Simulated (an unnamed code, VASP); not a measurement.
**AlP: VASP beside the unnamed code**

One calculation is typed for both programs; each brings its own data sets and cutoff. How far apart do they land? The cell comes out of the VASP series on this material, whose earlier steps may have relaxed, scaled or displaced it; both programs get it as it stands.

Main program and level: unnamed code; plane waves, with VASP 6.6.1 beside it; relaxation of cell and atoms at LDA.

**1. Starting point**

The structure is cubic, space group F-43m (No. 216). The conventional cell has a = 5.435 Å, b = 5.435 Å, c = 5.435 Å, α = 90.00°, β = 90.00°, γ = 90.00°. Nearest to P lie 4 Al at 2.35 Å. Nearest to Al lie 4 P at 2.35 Å. Farther neighbours are not listed.

Coordinates:

```xyz
2
Lattice="0.0000 2.7175 2.7175 2.7175 0.0000 2.7175 2.7175 2.7175 0.0000" Properties=species:S:1:pos:R:3 pbc="T T T"
P     1.3588    1.3588    1.3588
Al    0.0000    0.0000    0.0000
```

**2. VASP: relaxation of cell and atoms, LDA**

The relaxed volume is the usual yardstick between codes: its relative difference is about their pressure difference at one cell divided by the bulk modulus.

Lines of VASP's logs that name or quote its potential files are left out.

File INCAR:

```
SYSTEM = AlP
PREC = Accurate
ENCUT = 450
EDIFF = 1E-06
NELM = 100
ISMEAR = 0
SIGMA = 0.03
LREAL = .FALSE.
ALGO = Normal
GGA = CA
NBANDS = 10
LORBIT = 11
LWAVE = .FALSE.
LCHARG = .FALSE.
KPAR = 4
IBRION = 2
NSW = 50
ISIF = 3
EDIFFG = -0.006
```

File POSCAR:

```
AlP
1.0
    0.0000000000      2.7175219574      2.7175219574
    2.7175219574      0.0000000000      2.7175219574
    2.7175219574      2.7175219574      0.0000000000
P Al
1 1
Direct
    0.2500000000      0.2500000000      0.2500000000
    0.0000000000      0.0000000000      0.0000000000
```

File KPOINTS:

```
Automatic mesh
0
Gamma
8 8 8
0 0 0
```

PAW data sets: P and Al (LDA family, release 64).

Run with:

```
> mpirun -np 4 vasp_std
```

Numbers of over 12 decimals in the logs are rounded to 6 here.

Output:

```text
[banner, memory and clock lines left out]
running    4 mpi-ranks, on    1 nodes
 distrk:  each k-point on    1 cores,    4 groups
 distr:  one band on    1 cores,    1 groups

 POSCAR found type information on POSCAR P Al
 POSCAR found :  2 types and       2 ions
 LDA part: xc-table for (Slater(with rela. corr.)+CA(PZ))
 , standard interpolation
 POSCAR, INCAR and KPOINTS ok, starting setup
 FFT: planning ... GRIDC
 FFT: planning ... GRID_SOFT
 FFT: planning ... GRID
 WAVECAR not read
 entering main loop
       N       E                     dE             d eps       ncg     rms          rms(c)
DAV:   1     0.935932016874E+01    0.93593E+01   -0.29064E+03   588   0.541E+02
DAV:   2    -0.110670153553E+02   -0.20426E+02   -0.19728E+02   804   0.883E+01
DAV:   3    -0.118437129200E+02   -0.77670E+00   -0.77561E+00   736   0.173E+01
DAV:   4    -0.118494667625E+02   -0.57538E-02   -0.57532E-02   748   0.180E+00
DAV:   5    -0.118495172502E+02   -0.50488E-04   -0.50487E-04   698   0.147E-01    0.470E+00
DAV:   6    -0.114832108568E+02    0.36631E+00   -0.73018E-01   644   0.337E+00    0.293E+00
DAV:   7    -0.114174386953E+02    0.65772E-01   -0.23290E-01   728   0.204E+00    0.146E+00
DAV:   8    -0.114123686550E+02    0.50700E-02   -0.17803E-02   626   0.660E-01    0.186E-01
DAV:   9    -0.114122070498E+02    0.16161E-03   -0.11867E-03   632   0.185E-01    0.574E-02
DAV:  10    -0.114122205441E+02   -0.13494E-04   -0.41903E-05   680   0.365E-02    0.171E-02
DAV:  11    -0.114122225614E+02   -0.20172E-05   -0.45106E-06   668   0.122E-02    0.130E-02
DAV:  12    -0.114122223286E+02    0.23275E-06   -0.14457E-06   342   0.528E-03
   1 F= -.11412222E+02 E0= -.11412222E+02  d E =-.114122E+02
 curvature:   0.00 expect dE= 0.000E+00 dE for cont linesearch  0.000E+00
 trial: gam= 0.00000 g(F)=  0.145E-50 g(S)=  0.472E-07 ort = 0.000E+00 (trialstep = 0.100E+01)
 search vector abs. value=  0.473E-07
 reached required accuracy - stopping structural energy minimisation
```

Hardware: 4 MPI ranks of Intel Xeon 6975P-C (Granite Rapids), shared host.

Parts of OUTCAR (step 2):

```text
ion  position               nearest neighbor table
   1  0.250  0.250  0.250-   2 2.35   2 2.35   2 2.35   2 2.35
   2  0.000  0.000  0.000-   1 2.35   1 2.35   1 2.35   1 2.35

  LATTYP: Found a face centered cubic cell.
 ALAT       =     5.4350439148

 Subroutine GETGRP returns: Found 24 space group operations
 (whereof 24 operations were pure point group operations)

The static configuration has the point symmetry T_d .

 Found     29 irreducible k-points:

   k-points           NKPTS =     29   k-points in BZ     NKDIM =     29   number of bands    NBANDS=     10

   dimension x,y,z NGX =    28 NGY =   28 NGZ =   28
   dimension x,y,z NGXF=    56 NGYF=   56 NGZF=   56

   ENCUT  =  450.0 eV  33.07 Ry    5.75 a.u.   6.65  6.65  6.65*2*pi/ulx,y,z

   NELECT =       8.0000    total number of electrons

 k-points in reciprocal lattice and weights: Automatic mesh
   0.00000000  0.00000000  0.00000000       0.002
   0.12500000  0.00000000  0.00000000       0.016
   0.25000000  0.00000000  0.00000000       0.016
   0.37500000  0.00000000  0.00000000       0.016
   0.50000000  0.00000000  0.00000000       0.008
   0.12500000  0.12500000  0.00000000       0.012
   0.25000000  0.12500000  0.00000000       0.047
   0.37500000  0.12500000  0.00000000       0.047
   0.50000000  0.12500000  0.00000000       0.047
[...]
-0.37500000  0.50000000  0.12500000       0.023
  -0.25000000  0.50000000  0.25000000       0.012

 average (electrostatic) potential at core
       1 -83.6257       2 -73.1282

 E-fermi :   4.7558

 k-point     1 :       0.0000    0.0000    0.0000
  band No.  band energies     occupation
      1      -7.0070      2.00000
      2       4.5777      2.00000
      3       4.5777      2.00000
      4       4.5777      2.00000
      5       7.8137      0.00000
      6       9.0690      0.00000
      7       9.0690      0.00000
      8       9.0690      0.00000
      9      13.4059      0.00000
    ...

 k-point     2 :       0.1250    0.0000    0.0000
  band No.  band energies     occupation
      1      -6.8309      2.00000
      2       3.3264      2.00000
      3       4.4257      2.00000
      4       4.4257      2.00000
      5       8.2194      0.00000
      6       9.3569      0.00000
      7       9.3569      0.00000
      8       9.6075      0.00000
      9      12.8890      0.00000
    ...

 k-point     3 :       0.2500    0.0000    0.0000
  band No.  band energies     occupation
      1      -6.3340      2.00000
      2       1.3428      2.00000
      3       4.1259      2.00000
      4       4.1259      2.00000
      5       7.8168      0.00000
      6       9.6608      0.00000
      7       9.6608      0.00000
      8      11.4473      0.00000
      9      12.8570      0.00000
    ...

  Total       -0.0008079     -0.0008079     -0.0008079      0.0000000      0.0000000     -0.0000000
  in kB       -0.0322510     -0.0322510     -0.0322510      0.0000000      0.0000000     -0.0000000
  external PRESSURE =      -0.0322510 kB  Pullay stress =       0.0000000 kB

  energy-cutoff  :      450.00
  volume of cell :       40.14
      direct lattice vectors                 reciprocal lattice vectors
     0.000000000  2.717521957  2.717521957    -0.183991154  0.183991154  0.183991154
     2.717521957  0.000000000  2.717521957     0.183991154 -0.183991154  0.183991154
     2.717521957  2.717521957  0.000000000     0.183991154  0.183991154 -0.183991154

 POSITION                                       TOTAL-FORCE (eV/Angst)
 -----------------------------------------------------------------------------------
      1.35876      1.35876      1.35876        -0.000000     -0.000000      0.000000
      0.00000      0.00000      0.00000         0.000000      0.000000     -0.000000
 -----------------------------------------------------------------------------------
    total drift:                               -0.000000     -0.000000     -0.000000

  FREE ENERGIE OF THE ION-ELECTRON SYSTEM (eV)
  ---------------------------------------------------
  free  energy   TOTEN  =       -11.4122223286 eV

  energy  without entropy=      -11.4122223286  energy(sigma->0) =      -11.41222233

 reached required accuracy - stopping structural energy minimisation

 total charge
# of ion       s       p       d       tot
------------------------------------------
    1        1.015   1.603   0.000   2.617
    2        0.404   0.399   0.000   0.803
--------------------------------------------------
tot          1.419   2.001   0.000   3.420

[... 3 further parts left out ...]
```

**3. The unnamed code: relaxation of cell and atoms, LDA**

The unnamed code runs on its default PAW (the set named soft_2) files.

The same cell, functional (in two slightly different forms), mesh and smearing now go to the unnamed code, which takes its cutoff from its data sets.

File input.yaml:

```yaml
crystal:
  lattice:
    - [0.0, 2.7175219574, 2.7175219574]
    - [2.7175219574, 0.0, 2.7175219574]
    - [2.7175219574, 2.7175219574, 0.0]
  atoms:
    - { symbol: P, position: [0.25, 0.25, 0.25] }
    - { symbol: Al, position: [0.0, 0.0, 0.0] }
hamiltonian:
  xc: lda
  pseudopotentials: { kind: paw }
kpoints:
  mp_grid: { grid: [8, 8, 8] }
scf:
  occupations: { method: gaussian, width: 0.03 }
relax:
  f_tol: 0.01
  max_steps: 60
  cell: { stress_tol: 0.05 }
output:
  forces: true
  stress: true
  write_density: true
  write_potential: true
  elf: true
  volumetric_format: npy
```

Run with:

```
> dft run input.yaml --threads 4 --pin off --max-ram 9216MiB --backend cpu --events-out ev --progress --plain --runs-dir out
```

Output:

```text
Engine: dft, aarch64-unknown-linux-gnu
Pseudopotentials: kind: paw
Pseudopotential: P, paw, valence charge 5, recommended cutoff 420 eV (normal), P.paw
Pseudopotential: Al, paw, valence charge 3, recommended cutoff 420 eV (normal), Al.paw
Functional definition: SPW92
  exchange = slater_x
  correlation = pw_c
Crystal: 2 atoms, lattice volume = 40.137 Å³
Basis set: ecut = 420 eV, 749 PW (Γ)
Bands: 8, of which v1, the nominal top of the filled ones, is band 4 counted from 1 (3 counted from 0)
Symmetry: 24 space group operations
Space group: F-43m (ITA 216), of the structure as read, at distance tolerance 3.4e-5 Å
k-points: 29 of 512 (time reversal used)
Non-local potential: P, projectors of the file, l = 0: 2, l = 1: 2, l = 2: 2
Non-local potential: Al, projectors of the file, l = 0: 2, l = 1: 2, l = 2: 1
PAW form: soft (Blöchl's): semilocal exchange-correlation on the pseudo side does not see the compensation charge
PAW frozen core: P, regenerated for the run's functional, and the local potential with it (the file was generated under x = pbe(κ = 0.804, μ = 0.219515), c = pbe(β = 0.066725))
PAW frozen core: Al, regenerated for the run's functional, and the local potential with it (the file was generated under x = pbe(κ = 0.804, μ = 0.219515), c = pbe(β = 0.066725))
PAW one-centre angular grid: P, 110 points (default); XC on 64 Gauss nodes
PAW one-centre angular grid: Al, 110 points (default); XC on 64 Gauss nodes
Initial density: superposition of atomic densities (neutral atoms: chi_scale 0, normalization atom), corrected by the library's trained network
Initial wavefunctions: pseudopotential atomic-orbital guess
Functional: x = slater, c = lda
SCF iter   1: F=—  HF=-1240.043631 eV  |F-HF|=—  |Δ(HF+E_count)|=         —  Δρ=4.29e-3  dr2=7.32e-3  ethr=1.77e-3  ⟨swp⟩=6.4  Hψ=2248  notcnv=0
preconditioner: auto → none  [insulator: Δε(μ)=1.385 eV  Ē_g=9.932 eV  σ=0.030 eV  W_gap=1.00  n_scr=8 (ndim 8)  ℏωp=16.6 eV  f_vac=0.000  D(μ)=0.00/eV (n_scr^D=0)  ε∞_Penn≈3.8]
SCF iter   2: F=—  HF=-1240.041528 eV  |F-HF|=—  |Δ(HF+E_count)|=   2.10e-3  Δρ=1.93e-3  dr2=8.99e-4  ethr=9.15e-5  ⟨swp⟩=2.5  Hψ=638  notcnv=0
SCF iter   3: F=—  HF=-1240.041343 eV  |F-HF|=—  |Δ(HF+E_count)|=   1.85e-4  Δρ=4.82e-4  dr2=7.97e-5  ethr=1.12e-5  ⟨swp⟩=1.8  Hψ=294  notcnv=0
SCF iter   4: F=—  HF=-1240.041331 eV  |F-HF|=—  |Δ(HF+E_count)|=   1.28e-5  Δρ=3.24e-5  dr2=3.59e-7  ethr=9.96e-7  ⟨swp⟩=2.0  Hψ=322  notcnv=0
iter 5 did not close the SCF: its close was put off for the readings that it lacked (scf_convergence_deferred on its scf_iter line)
SCF iter   5: F=-1240.041331 eV  HF=-1240.041331 eV  |F-HF|=7.72e-9  |Δ(HF+E_count)|=   9.53e-8  Δρ=6.98e-6  dr2=1.57e-8  ethr=4.49e-9  ⟨swp⟩=2.1  Hψ=365  notcnv=0
SCF iter   6: F=-1240.041331 eV  HF=-1240.041331 eV  |F-HF|=1.25e-10  |Δ(HF+E_count)|=   4.85e-9  Δρ=6.06e-7  dr2=2.36e-10  ethr=1.97e-10  ⟨swp⟩=6.1  Hψ=1222  notcnv=0
SCF 1 converged in 6 iterations: F = -1240.041331 eV  dr2 = 2.36e-10
  greatest PAW one-centre occupation: 0.777 electrons in one spin orbital (limit 2), on the P atom at site 0 (counted from 0), in its partial waves of l = 0
relax step   1: F+E_penalty+E_count = -1240.04133056 eV  Δ(F+E_penalty+E_count) = +0.000e0 eV  max|allowed force component| = 1.850e-16 eV/Å  Δτ_max = 0.0000 Å  P = -0.055 GPa  Ω = 40.137 Å³  (6 SCF iters, dr2 threshold 1.00e-7 eV, accepted)
[...]
relax step   2: F+E_penalty+E_count = -1240.04133980 eV  Δ(F+E_penalty+E_count) = -9.238e-6 eV  max|allowed force component| = 5.089e-17 eV/Å  Δτ_max = 0.0000 Å  P = -0.015 GPa  Ω = 40.119 Å³  energy of the carried Pulay correction = +5.331e-6 eV  (3 SCF iters, dr2 threshold 7.57e-9 eV, accepted)
[...]
relax step   3: F+E_penalty+E_count = -1240.04133980 eV  Δ(F+E_penalty+E_count) = -4.113e-10 eV  max|allowed force component| = 6.939e-17 eV/Å  Δτ_max = 0.0000 Å  P = -0.015 GPa  Ω = 40.119 Å³  stress off target by 1.48e-2 GPa  SCF on the basis re-selected at this cell (its energy is not comparable with the rows above)  (4 SCF iters)
basis re-selected at this cell: Δ(F+E_penalty+E_count) = -4.113e-10 eV, ΔP = -0.000 GPa vs the last step (what re-selecting the basis moved, of the pressure what is left beyond the Pulay correction that the steps carried, after the strain that the cell walked since its last selection, with what the two solves' SCF thresholds leave and, on support functions, any second-order correction that the steps lacked; it is no  [...]
SCF converged after 4 iterations
Free energy (F): -1240.041340 eV
Harris-Foulkes:  -1240.041340 eV  (|F-HF|=2.05e-12)
Internal energy: -1240.041340 eV  (E = F + TS)
E sigma→0 (E₀):  -1240.041340 eV
Fermi energy:    5.712872 eV
--- Per-component energies (eV) ---
  E_band       = 4.069030
  E_kinetic    = 94.518322
  E_local      = -83.076856  (includes V_loc(G=0)·N_el)
  E_nonlocal   = 46.742450
  E_hartree    = 24.526715
  E_xc         = -100.917269
  E_vxc        = -90.669762  (∫ρ·V_xc dr)
  E_paw        = -983.600520  (= ΣΔE_a)
  E_vpaw       = -12.498552  (= ΣTr[D̂ρ^β])
  E_aug_tail   = -0.000001  (compensation charges beyond the density's cutoff)
  E_ewald      = -238.407248
  E_core_change = 0.173068  (= ΣΔE_core)
  E_smearing   = -0.000000  (= −TS)
  E_closure    = 0.000000  (closes the sum)
  Σ components = -1240.041340   (vs F -1240.041340, Δ=0.00e0)
--- Forces (eV/Å), atoms counted from 1 ---
  atom   1  P     -0.00000000     0.00000000     0.00000000
  atom   2  Al     0.00000000    -0.00000000    -0.00000000
  max |Σ_I F_I| component: 2.78e-17 eV/Å
--- Stress (GPa, compression-positive) ---
       -0.014793      -0.000000       0.000000
       -0.000000      -0.014793       0.000000
        0.000000       0.000000      -0.014793
  P = ⅓ Tr σ = -0.0148 GPa (-0.148 kbar)
--- Band table (eV; the first three rows and the last of 29) ---
  k-point 0: bands = ["-6.5870", "5.0030", "5.0030", "5.0030", "8.2301", "9.4978", "9.4978", "9.4978"]
  k-point 1: bands = ["-6.4111", "3.7514", "4.8516", "4.8516", "8.6415", "9.7843", "9.7843", "10.0307"]
  k-point 2: bands = ["-5.9149", "1.7686", "4.5527", "4.5527", "8.2403", "10.0856", "10.0856", "11.8701"]
  k-point 28: bands = ["-4.1220", "0.0098", "1.7411", "2.1082", "9.2226", "10.9113", "11.0195", "11.3038"]
--- Relaxed structure (2 steps of the walk, 2 accepted, 1 SCFs on fresh bases) ---
  F+E_penalty+E_count = -1240.04133980 eV   max|allowed force component| = 6.939e-17 eV/Å   (the final SCF, on the basis selected at the relaxed cell)
  cell:  # Å, volume = 40.1194 Å³
    - [0, 2.717116, 2.717116]
    - [2.717116, 0, 2.717116]
    - [2.717116, 2.717116, 0]
  atoms:
    - { symbol: P, position: [0.25, 0.25, 0.25] }
    - { symbol: Al, position: [0, 0, 0] }
```

Elapsed: 1.2 s, on 4 threads of Arm Neoverse V1, shared host; peak memory 0.29 GiB.

**4. Comparison**

Known differences besides the PAW data sets themselves: the two LDA forms differ slightly; both relaxations stop at a tolerance, which leaves soft axes loose, and VASP keeps its plane-wave basis; the cutoff is 420 eV in the unnamed code and 450 eV in VASP; the unnamed code makes its cores anew for this functional, VASP keeps those of its LDA data sets; the unnamed code adds a Pulay correction to the stress that steers its cell, VASP none. Total energies have different zeros and are not compared.

The two programs side by side:

```csv
quantity,unnamed code,VASP,difference
volume (Å³),40.12,40.14,-0.04 %
"edge a after relaxation, in the typed setting (Å)",3.843,3.843,-0.02 %
```

The walks stopped with -0.01 GPa left in the unnamed code and 0.00 GPa in VASP; each walk ends within a tolerance, so the volume difference is uncertain by about these residues over the bulk modulus, most in soft cells.

**5. Outcome**

```json
{
 "difference in volume (relaxation of cell and atoms, LDA)": "-0.045 %"
}
```

**Reading.** The difference in volume is -0.045 % (relaxation of cell and atoms, LDA), within the 1.2 % picked in this series as the mark of a large difference, as far as the stopping tolerances let one tell. How closely two codes agree says nothing of how well the functional describes the real material.

[Lines on the potential files, build, host, timing and source positions are cut from VASP's logs without a mark.]

[Logs are printed without paths, hosts, clocks, repeated set-up lines and the standing remarks that a program may print on its own settings, such as how far it seeks lower states.]

[Hosts, paths, dates, database ids (printed as entryN), source tags and the programs' standing remarks are cut or masked in the printed files.]
